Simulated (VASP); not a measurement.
# Band-edge properties of ZnBr2, part 2 of 3

The runs below take ZnBr2 at its given cell and follow the band edges through several levels. The start is a computed cell from the Materials Project.

VASP 6.6.1, plane waves and PAW; the level of theory is named at each step.

So far, least gap on mesh and path (eV): step 3 (bands on a dense mesh, PBEsol) 3.08; step 5 (bands with spin-orbit coupling, PBEsol, spin-orbit coupling) 3.03.

**8. Bands on the mesh of the strain series**

The unstrained gap is taken on the mesh of the strained cells, so that mesh errors cancel.

The input, INCAR:

```
SYSTEM = ZnBr2
PREC = Accurate
ENCUT = 400
EDIFF = 1E-06
NELM = 100
ISMEAR = 0
SIGMA = 0.02
LREAL = .FALSE.
ALGO = Normal
GGA = PS
NBANDS = 26
LORBIT = 11
LWAVE = .FALSE.
LCHARG = .FALSE.
KPAR = 4
ISIF = 2
```

The input, POSCAR:

```
ZnBr2
1.0
    3.1604700000     -2.1405320000      0.0000000000
    3.1604700000      2.1405320000      0.0000000000
   -1.2406700000      0.0000000000      6.9558430000
Zn Br
1 2
Direct
    0.0000000000      0.0000000000      0.0000000000
    0.2703384834      0.2703384834      0.7969717345
    0.7296615166      0.7296615166      0.2030282655
```

The input, KPOINTS:

```
Automatic mesh
0
Gamma
8 8 4
0 0 0
```

The input, KPOINTS_OPT:

```
Line mode
16
Line-mode
Reciprocal
  0.00000000   0.00000000   0.00000000 GAMMA
 -0.50000000  -0.50000000   0.00000000 Y

 -0.50000000  -0.50000000   0.00000000 Y
 -0.52461403  -0.52461403   0.31338310 F

 -0.52461403  -0.52461403   0.31338310 F
 -0.50000000  -0.50000000   0.50000000 L

 -0.50000000  -0.50000000   0.50000000 L
 -0.65026107  -0.34973893   0.50000000 I

 -0.34973893   0.34973893   0.50000000 I1
  0.00000000   0.00000000   0.50000000 Z

  0.00000000   0.00000000   0.50000000 Z
 -0.47538597  -0.47538597   0.68661690 F1

 -0.50000000  -0.50000000   0.00000000 Y
 -0.63167368  -0.36832632   0.00000000 X1

 -0.36832632   0.36832632   0.00000000 X
  0.00000000   0.00000000   0.00000000 GAMMA

  0.00000000   0.00000000   0.00000000 GAMMA
 -0.50000000   0.00000000   0.00000000 N

 -0.50000000   0.00000000   0.50000000 M
  0.00000000   0.00000000   0.00000000 GAMMA
```

The projector-augmented-wave data sets are Zn and Br (PBE family, release 64).

Command:

```bash
mpirun -np 4 vasp_std
```

Run time: 27 s. Hardware: 4 MPI ranks of Intel Xeon 6975P-C (Granite Rapids), shared host; peak memory 1.2 GiB.

Numbers from this step:

| Item | Value |
| --- | --- |
| SCF cycles | 13 |
| bands | 26 |
| irreducible k-points | 78 |
| free energy (TOTEN) | -7.548 eV |
| Fermi energy | -1.161 eV |
| pressure | -1.669 GPa |
| least gap on mesh and path | 3.085 eV |
| least direct gap on mesh and path | 3.180 eV |

The electronic bands at the labelled points (eV, zero at the valence-band top; v1 is the highest filled band, c1 the lowest empty one):

```tsv
point	v4	v3	v2	v1	c1	c2	c3	c4
Γ	-0.50	-0.32	-0.16	-0.10	3.08	4.97	6.41	8.23
0.53 of the way	-1.55	-1.21	-0.42	-0.29	4.09	5.61	7.62	7.90
Y	-2.17	-1.40	-0.59	-0.26	3.29	5.55	7.41	7.65
0.47 of the way	-2.16	-1.40	-0.60	-0.30	3.33	5.63	7.49	7.71
F	-2.14	-1.39	-0.63	-0.41	3.43	5.82	7.76	7.86
0.47 of the way	-2.14	-1.40	-0.64	-0.45	3.46	5.89	7.93	7.98
L	-2.14	-1.41	-0.65	-0.46	3.47	5.92	7.97	8.12
0.47 of the way	-2.31	-1.58	-0.61	-0.37	3.74	6.39	7.63	8.39
I	-2.46	-1.94	-0.47	-0.33	4.28	7.36	7.49	8.48
jump to I1	-2.46	-1.94	-0.47	-0.33	4.28	7.36	7.49	8.48
0.47 of the way	-1.60	-1.26	-0.51	-0.28	4.52	7.05	7.35	7.61
Z	-0.48	-0.35	-0.35	-0.14	3.69	4.99	6.44	7.63
0.47 of the way	-1.32	-1.08	-0.52	-0.39	4.27	6.01	7.46	7.81
F1	-2.14	-1.39	-0.63	-0.41	3.43	5.82	7.76	7.86
jump to Y	-2.17	-1.40	-0.59	-0.26	3.29	5.55	7.41	7.65
0.47 of the way	-2.29	-1.49	-0.63	-0.25	3.51	5.94	7.49	7.64
X1	-2.45	-1.78	-0.59	-0.36	4.07	7.02	7.53	8.07
jump to X	-2.45	-1.78	-0.59	-0.36	4.07	7.02	7.53	8.07
0.47 of the way	-1.79	-1.36	-0.72	-0.16	4.61	6.86	7.71	8.92
Γ	-0.50	-0.32	-0.16	-0.10	3.08	4.97	6.41	8.23
0.47 of the way	-1.42	-0.85	-0.24	-0.08	4.09	5.89	6.81	8.57
N	-1.87	-0.89	-0.54	-0.05	3.85	6.38	8.26	8.58
jump to M	-1.84	-0.80	-0.34	0.00	3.61	6.01	7.85	7.98
0.47 of the way	-1.57	-0.82	-0.22	-0.07	4.17	5.75	6.97	8.77
Γ	-0.50	-0.32	-0.16	-0.10	3.08	4.97	6.41	8.23
```

Of the projections kept (Zn, Br), the largest for each band there; the rest of the weight can lie on other orbitals:

```tsv
point	v4	v3	v2	v1	c1	c2	c3	c4
Γ	Br 0.89	Br 0.98	Br 0.85	Br 1.00	Zn 0.51	Zn 0.63	Zn 0.71	Br 0.62
Y	Br 0.90	Br 0.93	Br 0.90	Br 0.87	Zn 0.59	Zn 0.50	Br 0.71	Zn 0.52
F	Br 0.90	Br 0.93	Br 0.90	Br 0.87	Zn 0.58	Zn 0.50	Br 0.71	Zn 0.51
L	Br 0.90	Br 0.93	Br 0.90	Br 0.87	Zn 0.58	Zn 0.51	Zn 0.51	Br 0.72
I	Br 0.82	Br 0.89	Br 0.94	Br 0.89	Zn 0.52	Br 0.52	Zn 0.51	Br 0.62
I1	Br 0.82	Br 0.89	Br 0.94	Br 0.89	Zn 0.52	Br 0.52	Zn 0.51	Br 0.62
```

The value for the least gap on mesh and path stays at 3.08 eV, as in step 3 (changed since: k-mesh 8×8×4 and points per path segment 16).

**9. Strained cell, atoms relaxed, strain hydrostatic -0.5 %**

Strain can move atoms inside the cell where symmetry leaves them free, so a relaxation comes before the gap is read.

Edit INCAR of step 8 so:

```diff
@@ -10,3 +10,3 @@
 GGA = PS
-NBANDS = 26
+NBANDS = 19
 LORBIT = 11
@@ -15,2 +15,5 @@
 KPAR = 4
+IBRION = 2
+NSW = 30
 ISIF = 2
+EDIFFG = -0.003
```

The input, POSCAR:

```
ZnBr2
1.0
    3.1446676500     -2.1298293400      0.0000000000
    3.1446676500      2.1298293400      0.0000000000
   -1.2344666500      0.0000000000      6.9210637850
Zn Br
1 2
Direct
    0.0000000000      0.0000000000      0.0000000000
    0.2703384834      0.2703384834      0.7969717345
    0.7296615166      0.7296615166      0.2030282655
```

KPOINTS is that of step 8.

Command:

```bash
mpirun -np 4 vasp_std
```

Wall time 32 s (4 MPI ranks); peak memory 1 GiB.

Relaxation path:

```tsv
step	energy less that of the first step (eV)	largest force (eV/Å)
1	0.0000	0.1086
2	-0.0009	0.0702
3	-0.0016	0.0165
4	-0.0016	0.0046
5	-0.0016	0.0052
6	-0.0016	0.0048
7	-0.0016	0.0034
8	-0.0016	0.0020
```

The atoms that moved most (Å):

```tsv
atom	dx	dy	dz	length
Br2	0.010	0.000	-0.013	0.016
Br3	-0.010	0.000	0.013	0.016
```

The relaxed structure:

```
Zn Br
1.0
     3.14467   -2.12983    0.00000
     3.14467    2.12983    0.00000
    -1.23447    0.00000    6.92106
Zn Br
1 2
Direct
  0.00000 0.00000 0.00000
  0.27153 0.27153 0.79516
  0.72847 0.72847 0.20484
```

This step gave:

```yaml
scf_cycles: 39
bands: 19
free_energy_toten: -7.561 eV
fermi_energy: -1.035 eV
pressure: -1.576 GPa
gap_on_the_k_mesh: 3.089 eV
least_direct_gap_on_the_k_mesh: 3.187 eV
```

The relaxation ends 0.5 meV an atom lower, with a largest force of 0.0020 eV/Å.

**10. Bands of the strained cell, strain hydrostatic -0.5 %**

The gap is read at the strained, relaxed geometry.

Edit INCAR of step 9 so:

```diff
@@ -10,3 +10,3 @@
 GGA = PS
-NBANDS = 19
+NBANDS = 26
 LORBIT = 11
@@ -15,5 +15,2 @@
 KPAR = 4
-IBRION = 2
-NSW = 30
 ISIF = 2
-EDIFFG = -0.003
```

The input, POSCAR:

```
ZnBr2
1.0
    3.1446676500     -2.1298293400      0.0000000000
    3.1446676500      2.1298293400      0.0000000000
   -1.2344666500      0.0000000000      6.9210637850
Zn Br
1 2
Direct
    0.0000000000      0.0000000000      0.0000000000
    0.2715337735      0.2715337735      0.7951637183
    0.7284662265      0.7284662265      0.2048362817
```

KPOINTS is that of step 9.

KPOINTS_OPT is that of step 8.

Command:

```bash
mpirun -np 4 vasp_std
```

It took 25 s on 4 MPI ranks; peak memory 1.2 GiB; 97 s of CPU time.

This step gave:

```yaml
scf_cycles: 13
bands: 26
fermi_energy: -1.029 eV
pressure: -1.571 GPa
least_gap_on_mesh_and_path: 3.089 eV
least_direct_gap_on_mesh_and_path: 3.187 eV
```

The electronic bands at the labelled points (eV, zero at the valence-band top; v1 is the highest filled band, c1 the lowest empty one):

```tsv
point	v4	v3	v2	v1	c1	c2	c3	c4
Γ	-0.50	-0.34	-0.15	-0.10	3.09	4.97	6.45	8.29
0.53 of the way	-1.57	-1.23	-0.44	-0.31	4.08	5.60	7.63	7.92
Y	-2.20	-1.43	-0.61	-0.27	3.24	5.52	7.37	7.63
0.53 of the way	-2.19	-1.42	-0.62	-0.32	3.29	5.62	7.48	7.70
F	-2.17	-1.41	-0.65	-0.43	3.39	5.79	7.73	7.84
0.47 of the way	-2.16	-1.42	-0.67	-0.47	3.42	5.87	7.92	7.96
L	-2.16	-1.42	-0.67	-0.49	3.44	5.90	7.96	8.12
0.47 of the way	-2.34	-1.61	-0.64	-0.40	3.71	6.37	7.61	8.39
I	-2.49	-1.98	-0.49	-0.36	4.27	7.34	7.47	8.46
jump to I1	-2.49	-1.98	-0.49	-0.36	4.27	7.34	7.47	8.46
0.47 of the way	-1.63	-1.28	-0.53	-0.30	4.53	7.03	7.40	7.67
Z	-0.47	-0.37	-0.35	-0.13	3.73	5.00	6.48	7.68
0.53 of the way	-1.49	-1.16	-0.57	-0.45	4.19	6.11	7.64	7.82
F1	-2.17	-1.41	-0.65	-0.43	3.39	5.79	7.73	7.84
jump to Y	-2.20	-1.43	-0.61	-0.27	3.24	5.52	7.37	7.63
0.53 of the way	-2.35	-1.54	-0.67	-0.27	3.53	6.02	7.47	7.64
X1	-2.48	-1.81	-0.62	-0.39	4.05	7.01	7.52	8.06
jump to X	-2.48	-1.81	-0.62	-0.39	4.05	7.01	7.52	8.06
0.53 of the way	-1.68	-1.23	-0.66	-0.14	4.54	6.62	7.37	8.90
Γ	-0.50	-0.34	-0.15	-0.10	3.09	4.97	6.45	8.29
0.47 of the way	-1.43	-0.87	-0.26	-0.07	4.12	5.91	6.83	8.62
N	-1.89	-0.93	-0.56	-0.05	3.86	6.42	8.24	8.54
jump to M	-1.85	-0.84	-0.35	0.00	3.59	6.03	7.84	7.94
0.47 of the way	-1.58	-0.84	-0.24	-0.06	4.19	5.76	6.99	8.83
Γ	-0.50	-0.34	-0.15	-0.10	3.09	4.97	6.45	8.29
```

Of the projections kept (Zn, Br), the largest for each band there; the rest of the weight can lie on other orbitals:

```tsv
point	v4	v3	v2	v1	c1	c2	c3	c4
Γ	Br 0.89	Br 0.98	Br 0.85	Br 0.99	Zn 0.51	Zn 0.63	Zn 0.70	Br 0.62
Y	Br 0.90	Br 0.93	Br 0.90	Br 0.87	Zn 0.59	Zn 0.50	Br 0.71	Zn 0.52
F	Br 0.90	Br 0.93	Br 0.90	Br 0.87	Zn 0.58	Zn 0.50	Br 0.71	Zn 0.51
L	Br 0.90	Br 0.93	Br 0.90	Br 0.87	Zn 0.58	Zn 0.50	Zn 0.51	Br 0.72
I	Br 0.81	Br 0.89	Br 0.94	Br 0.89	Zn 0.52	Br 0.53	Zn 0.51	Br 0.62
I1	Br 0.81	Br 0.89	Br 0.94	Br 0.89	Zn 0.52	Br 0.53	Zn 0.51	Br 0.62
```

Between step 8 and this run (strain hydrostatic -0.5 %) the value for the least gap on mesh and path moves from 3.08 eV to 3.09 eV.

**11. Strained cell, atoms relaxed, strain hydrostatic 0.5 %**

Edit INCAR of step 10 so:

```diff
@@ -10,3 +10,3 @@
 GGA = PS
-NBANDS = 26
+NBANDS = 19
 LORBIT = 11
@@ -15,2 +15,5 @@
 KPAR = 4
+IBRION = 2
+NSW = 30
 ISIF = 2
+EDIFFG = -0.003
```

The input, POSCAR:

```
ZnBr2
1.0
    3.1762723500     -2.1512346600      0.0000000000
    3.1762723500      2.1512346600      0.0000000000
   -1.2468733500      0.0000000000      6.9906222150
Zn Br
1 2
Direct
    0.0000000000      0.0000000000      0.0000000000
    0.2703384834      0.2703384834      0.7969717345
    0.7296615166      0.7296615166      0.2030282655
```

KPOINTS is that of step 10.

Command:

```bash
mpirun -np 4 vasp_std
```

The job ended after 29 s (4 MPI ranks; peak memory 1 GiB).

Step by step:

```tsv
step	energy less that of the first step (eV)	largest force (eV/Å)
1	0.0000	0.1046
2	-0.0009	0.0706
3	-0.0016	0.0078
4	-0.0016	0.0075
5	-0.0016	0.0067
6	-0.0016	0.0043
7	-0.0017	0.0006
```

The atoms that moved most (Å):

```tsv
atom	dx	dy	dz	length
Br2	-0.012	0.000	0.011	0.016
Br3	0.012	0.000	-0.011	0.016
```

Final coordinates:

```
Zn Br
1.0
     3.17627   -2.15123    0.00000
     3.17627    2.15123    0.00000
    -1.24687    0.00000    6.99062
Zn Br
1 2
Direct
  0.00000 0.00000 0.00000
  0.26881 0.26881 0.79860
  0.73119 0.73119 0.20140
```

The relaxation ends 0.6 meV an atom lower, with a largest force of 6.1e-4 eV/Å.

**12. Bands of the strained cell, strain hydrostatic 0.5 %**

Edit INCAR of step 11 so:

```diff
@@ -10,3 +10,3 @@
 GGA = PS
-NBANDS = 19
+NBANDS = 26
 LORBIT = 11
@@ -15,5 +15,2 @@
 KPAR = 4
-IBRION = 2
-NSW = 30
 ISIF = 2
-EDIFFG = -0.003
```

The input, POSCAR:

```
ZnBr2
1.0
    3.1762723500     -2.1512346600      0.0000000000
    3.1762723500      2.1512346600      0.0000000000
   -1.2468733500      0.0000000000      6.9906222150
Zn Br
1 2
Direct
    0.0000000000      0.0000000000      0.0000000000
    0.2688136903      0.2688136903      0.7986031722
    0.7311863097      0.7311863097      0.2013968278
```

KPOINTS is that of step 11.

KPOINTS_OPT is that of step 10.

Command:

```bash
mpirun -np 4 vasp_std
```

The job ended after 25 s (4 MPI ranks; peak memory 1.3 GiB).

The run ends at a pressure of -1.76 GPa, with forces up to 3.5e-4 eV/Å.

**13. Strained cell, atoms relaxed, strain along x -0.5 %**

Edit INCAR of step 12 so:

```diff
@@ -10,3 +10,3 @@
 GGA = PS
-NBANDS = 26
+NBANDS = 19
 LORBIT = 11
@@ -15,2 +15,5 @@
 KPAR = 4
+IBRION = 2
+NSW = 30
 ISIF = 2
+EDIFFG = -0.003
```

The input, POSCAR:

```
ZnBr2
1.0
    3.1446676500     -2.1405320000      0.0000000000
    3.1446676500      2.1405320000      0.0000000000
   -1.2344666500      0.0000000000      6.9558430000
Zn Br
1 2
Direct
    0.0000000000      0.0000000000      0.0000000000
    0.2703384834      0.2703384834      0.7969717345
    0.7296615166      0.7296615166      0.2030282655
```

KPOINTS is that of step 12.

Command:

```bash
mpirun -np 4 vasp_std
```

The job ended after 16 s (4 MPI ranks; peak memory 0.98 GiB; 64 s of CPU time).

Hardly anything moved in the relaxation; the energy changed by under 0.2 meV an atom.

**14. Bands of the strained cell, strain along x -0.5 %**

Edit INCAR of step 13 so:

```diff
@@ -10,3 +10,3 @@
 GGA = PS
-NBANDS = 19
+NBANDS = 26
 LORBIT = 11
@@ -15,5 +15,2 @@
 KPAR = 4
-IBRION = 2
-NSW = 30
 ISIF = 2
-EDIFFG = -0.003
```

The input, POSCAR:

```
ZnBr2
1.0
    3.1446676500     -2.1405320000      0.0000000000
    3.1446676500      2.1405320000      0.0000000000
   -1.2344666500      0.0000000000      6.9558430000
Zn Br
1 2
Direct
    0.0000000000      0.0000000000      0.0000000000
    0.2705716629      0.2705716629      0.7963596163
    0.7294283371      0.7294283371      0.2036403837
```

KPOINTS is that of step 13.

The input, KPOINTS_OPT:

```
Line mode
16
Line-mode
Reciprocal
  0.00000000   0.00000000   0.00000000 GAMMA
 -0.50000000  -0.50000000   0.00000000 Y

 -0.50000000  -0.50000000   0.00000000 Y
 -0.52436851  -0.52436851   0.31328672 F

 -0.52436851  -0.52436851   0.31328672 F
 -0.50000000  -0.50000000   0.50000000 L

 -0.50000000  -0.50000000   0.50000000 L
 -0.64910563  -0.35089437   0.50000000 I

 -0.35089437   0.35089437   0.50000000 I1
  0.00000000   0.00000000   0.50000000 Z

  0.00000000   0.00000000   0.50000000 Z
 -0.47563149  -0.47563149   0.68671328 F1

 -0.50000000  -0.50000000   0.00000000 Y
 -0.63051824  -0.36948176   0.00000000 X1

 -0.36948176   0.36948176   0.00000000 X
  0.00000000   0.00000000   0.00000000 GAMMA

  0.00000000   0.00000000   0.00000000 GAMMA
 -0.50000000   0.00000000   0.00000000 N

 -0.50000000   0.00000000   0.50000000 M
  0.00000000   0.00000000   0.00000000 GAMMA
```

Command:

```bash
mpirun -np 4 vasp_std
```

Elapsed: 26 s, on 4 MPI ranks; peak memory 1.2 GiB; 99 s of CPU time.

The electronic bands at the labelled points (eV, zero at the valence-band top; v1 is the highest filled band, c1 the lowest empty one):

```tsv
point	v4	v3	v2	v1	c1	c2	c3	c4
Γ	-0.51	-0.33	-0.16	-0.10	3.10	4.96	6.41	8.25
0.47 of the way	-1.41	-1.11	-0.40	-0.31	4.18	5.56	7.49	7.73
Y	-2.20	-1.42	-0.62	-0.28	3.27	5.52	7.39	7.61
0.47 of the way	-2.19	-1.41	-0.63	-0.32	3.31	5.59	7.47	7.67
F	-2.17	-1.40	-0.65	-0.42	3.41	5.78	7.74	7.82
0.47 of the way	-2.17	-1.41	-0.67	-0.46	3.44	5.85	7.90	7.96
L	-2.16	-1.42	-0.67	-0.48	3.45	5.88	7.93	8.10
0.47 of the way	-2.33	-1.60	-0.64	-0.39	3.72	6.34	7.60	8.37
I	-2.47	-1.95	-0.49	-0.35	4.27	7.32	7.46	8.46
jump to I1	-2.47	-1.95	-0.49	-0.35	4.27	7.32	7.46	8.46
0.47 of the way	-1.62	-1.28	-0.52	-0.29	4.54	7.03	7.37	7.64
Z	-0.48	-0.36	-0.34	-0.13	3.72	4.99	6.44	7.63
0.47 of the way	-1.34	-1.10	-0.54	-0.41	4.28	6.01	7.46	7.80
F1	-2.17	-1.40	-0.65	-0.42	3.41	5.78	7.74	7.82
jump to Y	-2.20	-1.42	-0.62	-0.28	3.27	5.52	7.39	7.61
0.47 of the way	-2.31	-1.50	-0.66	-0.27	3.49	5.90	7.45	7.61
X1	-2.47	-1.79	-0.61	-0.38	4.05	6.96	7.51	8.05
jump to X	-2.47	-1.79	-0.61	-0.38	4.05	6.96	7.51	8.05
0.47 of the way	-1.81	-1.39	-0.74	-0.18	4.63	6.87	7.72	8.94
Γ	-0.51	-0.33	-0.16	-0.10	3.10	4.96	6.41	8.25
0.47 of the way	-1.44	-0.85	-0.25	-0.07	4.11	5.89	6.81	8.58
N	-1.89	-0.90	-0.55	-0.05	3.87	6.40	8.23	8.56
jump to M	-1.86	-0.81	-0.35	0.00	3.61	6.02	7.83	7.96
0.53 of the way	-1.44	-0.79	-0.23	-0.07	4.18	5.72	6.73	8.56
Γ	-0.51	-0.33	-0.16	-0.10	3.10	4.96	6.41	8.25
```

Of the projections kept (Zn, Br), the largest for each band there; the rest of the weight can lie on other orbitals:

```tsv
point	v4	v3	v2	v1	c1	c2	c3	c4
Γ	Br 0.89	Br 0.98	Br 0.85	Br 1.00	Zn 0.51	Zn 0.63	Zn 0.71	Br 0.62
Y	Br 0.90	Br 0.93	Br 0.90	Br 0.87	Zn 0.59	Zn 0.50	Br 0.71	Zn 0.52
F	Br 0.90	Br 0.93	Br 0.90	Br 0.87	Zn 0.58	Zn 0.50	Br 0.71	Zn 0.51
L	Br 0.90	Br 0.93	Br 0.90	Br 0.87	Zn 0.58	Zn 0.51	Zn 0.51	Br 0.72
I	Br 0.82	Br 0.89	Br 0.94	Br 0.89	Zn 0.52	Br 0.53	Zn 0.51	Br 0.62
I1	Br 0.82	Br 0.89	Br 0.94	Br 0.89	Zn 0.52	Br 0.53	Zn 0.51	Br 0.62
```

For the least gap on mesh and path, step 8 gave 3.08 eV; this run, with strain along x -0.5 %, gives 3.10 eV.

**15. Strained cell, atoms relaxed, strain along x 0.5 %**

Edit INCAR of step 14 so:

```diff
@@ -10,3 +10,3 @@
 GGA = PS
-NBANDS = 26
+NBANDS = 19
 LORBIT = 11
@@ -15,2 +15,5 @@
 KPAR = 4
+IBRION = 2
+NSW = 30
 ISIF = 2
+EDIFFG = -0.003
```

The input, POSCAR:

```
ZnBr2
1.0
    3.1762723500     -2.1405320000      0.0000000000
    3.1762723500      2.1405320000      0.0000000000
   -1.2468733500      0.0000000000      6.9558430000
Zn Br
1 2
Direct
    0.0000000000      0.0000000000      0.0000000000
    0.2703384834      0.2703384834      0.7969717345
    0.7296615166      0.7296615166      0.2030282655
```

KPOINTS is that of step 14.

Command:

```bash
mpirun -np 4 vasp_std
```

The job ended after 23 s (4 MPI ranks; peak memory 1 GiB; 88 s of CPU time).

Relaxation path:

```tsv
step	energy less that of the first step (eV)	largest force (eV/Å)
1	0.0000	0.0346
2	-0.0001	0.0232
3	-0.0002	0.0044
4	-0.0002	0.0044
5	-0.0002	0.0036
6	-0.0002	0.0027
```

The relaxed structure:

```
Zn Br
1.0
     3.17627   -2.14053    0.00000
     3.17627    2.14053    0.00000
    -1.24687    0.00000    6.95584
Zn Br
1 2
Cartesian
  0.0000 0.0000 0.0000
  0.7199 0.0000 5.5473
  4.3858 0.0000 1.4085
```

From the first step to the last the energy fell by 0.000 eV, and the largest move was 0.005 Å (Br3 and 1 other atom alike).

**16. Bands of the strained cell, strain along x 0.5 %**

Edit INCAR of step 15 so:

```diff
@@ -10,3 +10,3 @@
 GGA = PS
-NBANDS = 19
+NBANDS = 26
 LORBIT = 11
@@ -15,5 +15,2 @@
 KPAR = 4
-IBRION = 2
-NSW = 30
 ISIF = 2
-EDIFFG = -0.003
```

The input, POSCAR:

```
ZnBr2
1.0
    3.1762723500     -2.1405320000      0.0000000000
    3.1762723500      2.1405320000      0.0000000000
   -1.2468733500      0.0000000000      6.9558430000
Zn Br
1 2
Direct
    0.0000000000      0.0000000000      0.0000000000
    0.2698611503      0.2698611503      0.7975074673
    0.7301388497      0.7301388497      0.2024925327
```

KPOINTS is that of step 15.

The input, KPOINTS_OPT:

```
Line mode
16
Line-mode
Reciprocal
  0.00000000   0.00000000   0.00000000 GAMMA
 -0.50000000  -0.50000000   0.00000000 Y

 -0.50000000  -0.50000000   0.00000000 Y
 -0.52486079  -0.52486079   0.31347997 F

 -0.52486079  -0.52486079   0.31347997 F
 -0.50000000  -0.50000000   0.50000000 L

 -0.50000000  -0.50000000   0.50000000 L
 -0.65139931  -0.34860069   0.50000000 I

 -0.34860069   0.34860069   0.50000000 I1
  0.00000000   0.00000000   0.50000000 Z

  0.00000000   0.00000000   0.50000000 Z
 -0.47513921  -0.47513921   0.68652003 F1

 -0.50000000  -0.50000000   0.00000000 Y
 -0.63281191  -0.36718809   0.00000000 X1

 -0.36718809   0.36718809   0.00000000 X
  0.00000000   0.00000000   0.00000000 GAMMA

  0.00000000   0.00000000   0.00000000 GAMMA
 -0.50000000   0.00000000   0.00000000 N

 -0.50000000   0.00000000   0.50000000 M
  0.00000000   0.00000000   0.00000000 GAMMA
```

Command:

```bash
mpirun -np 4 vasp_std
```

It took 26 s on 4 MPI ranks; peak memory 1.2 GiB.

The run ends at a pressure of -1.76 GPa, with forces up to 0.0027 eV/Å.

**17. Strained cell, atoms relaxed**

Edit INCAR of step 16 so:

```diff
@@ -10,3 +10,3 @@
 GGA = PS
-NBANDS = 26
+NBANDS = 19
 LORBIT = 11
@@ -15,2 +15,5 @@
 KPAR = 4
+IBRION = 2
+NSW = 30
 ISIF = 2
+EDIFFG = -0.003
```

The input, POSCAR:

```
ZnBr2
1.0
    3.1604700000     -2.1298293400      0.0000000000
    3.1604700000      2.1298293400      0.0000000000
   -1.2406700000      0.0000000000      6.9558430000
Zn Br
1 2
Direct
    0.0000000000      0.0000000000      0.0000000000
    0.2703384834      0.2703384834      0.7969717345
    0.7296615166      0.7296615166      0.2030282655
```

KPOINTS is that of step 16.

Command:

```bash
mpirun -np 4 vasp_std
```

Wall time 22 s (4 MPI ranks); peak memory 1 GiB; 84 s of CPU time.

**18. Bands of the strained cell**

Edit INCAR of step 17 so:

```diff
@@ -10,3 +10,3 @@
 GGA = PS
-NBANDS = 19
+NBANDS = 26
 LORBIT = 11
@@ -15,5 +15,2 @@
 KPAR = 4
-IBRION = 2
-NSW = 30
 ISIF = 2
-EDIFFG = -0.003
```

The input, POSCAR:

```
ZnBr2
1.0
    3.1604700000     -2.1298293400      0.0000000000
    3.1604700000      2.1298293400      0.0000000000
   -1.2406700000      0.0000000000      6.9558430000
Zn Br
1 2
Direct
    0.0000000000      0.0000000000      0.0000000000
    0.2708402745      0.2708402745      0.7966126051
    0.7291597255      0.7291597255      0.2033873949
```

KPOINTS is that of step 17.

The input, KPOINTS_OPT:

```
Line mode
16
Line-mode
Reciprocal
  0.00000000   0.00000000   0.00000000 GAMMA
 -0.50000000  -0.50000000   0.00000000 Y

 -0.50000000  -0.50000000   0.00000000 Y
 -0.52461403  -0.52461403   0.31338310 F

 -0.52461403  -0.52461403   0.31338310 F
 -0.50000000  -0.50000000   0.50000000 L

 -0.50000000  -0.50000000   0.50000000 L
 -0.65125597  -0.34874403   0.50000000 I

 -0.34874403   0.34874403   0.50000000 I1
  0.00000000   0.00000000   0.50000000 Z

  0.00000000   0.00000000   0.50000000 Z
 -0.47538597  -0.47538597   0.68661690 F1

 -0.50000000  -0.50000000   0.00000000 Y
 -0.63285398  -0.36714602   0.00000000 X1

 -0.36714602   0.36714602   0.00000000 X
  0.00000000   0.00000000   0.00000000 GAMMA

  0.00000000   0.00000000   0.00000000 GAMMA
 -0.50000000   0.00000000   0.00000000 N

 -0.50000000   0.00000000   0.50000000 M
  0.00000000   0.00000000   0.00000000 GAMMA
```

Command:

```bash
mpirun -np 4 vasp_std
```

Wall time 25 s (4 MPI ranks); peak memory 1.2 GiB.

The run ends at a pressure of -1.65 GPa, with forces up to 0.0028 eV/Å.

(Part 2 of 3 ends here.)

[Lines on the potential files, build, host, timing and source positions are cut from VASP's logs without a mark.]

[Logs are printed without paths, hosts, clocks, repeated set-up lines and the standing remarks that a program may print on its own settings, such as how far it seeks lower states.]

[Hosts, paths, dates, database ids (printed as entryN), source tags and the programs' standing remarks are cut or masked in the printed files.]

[In band tables of VASP the shares of atoms and orbitals are scaled to a sum of 1 inside the atoms' spheres.]
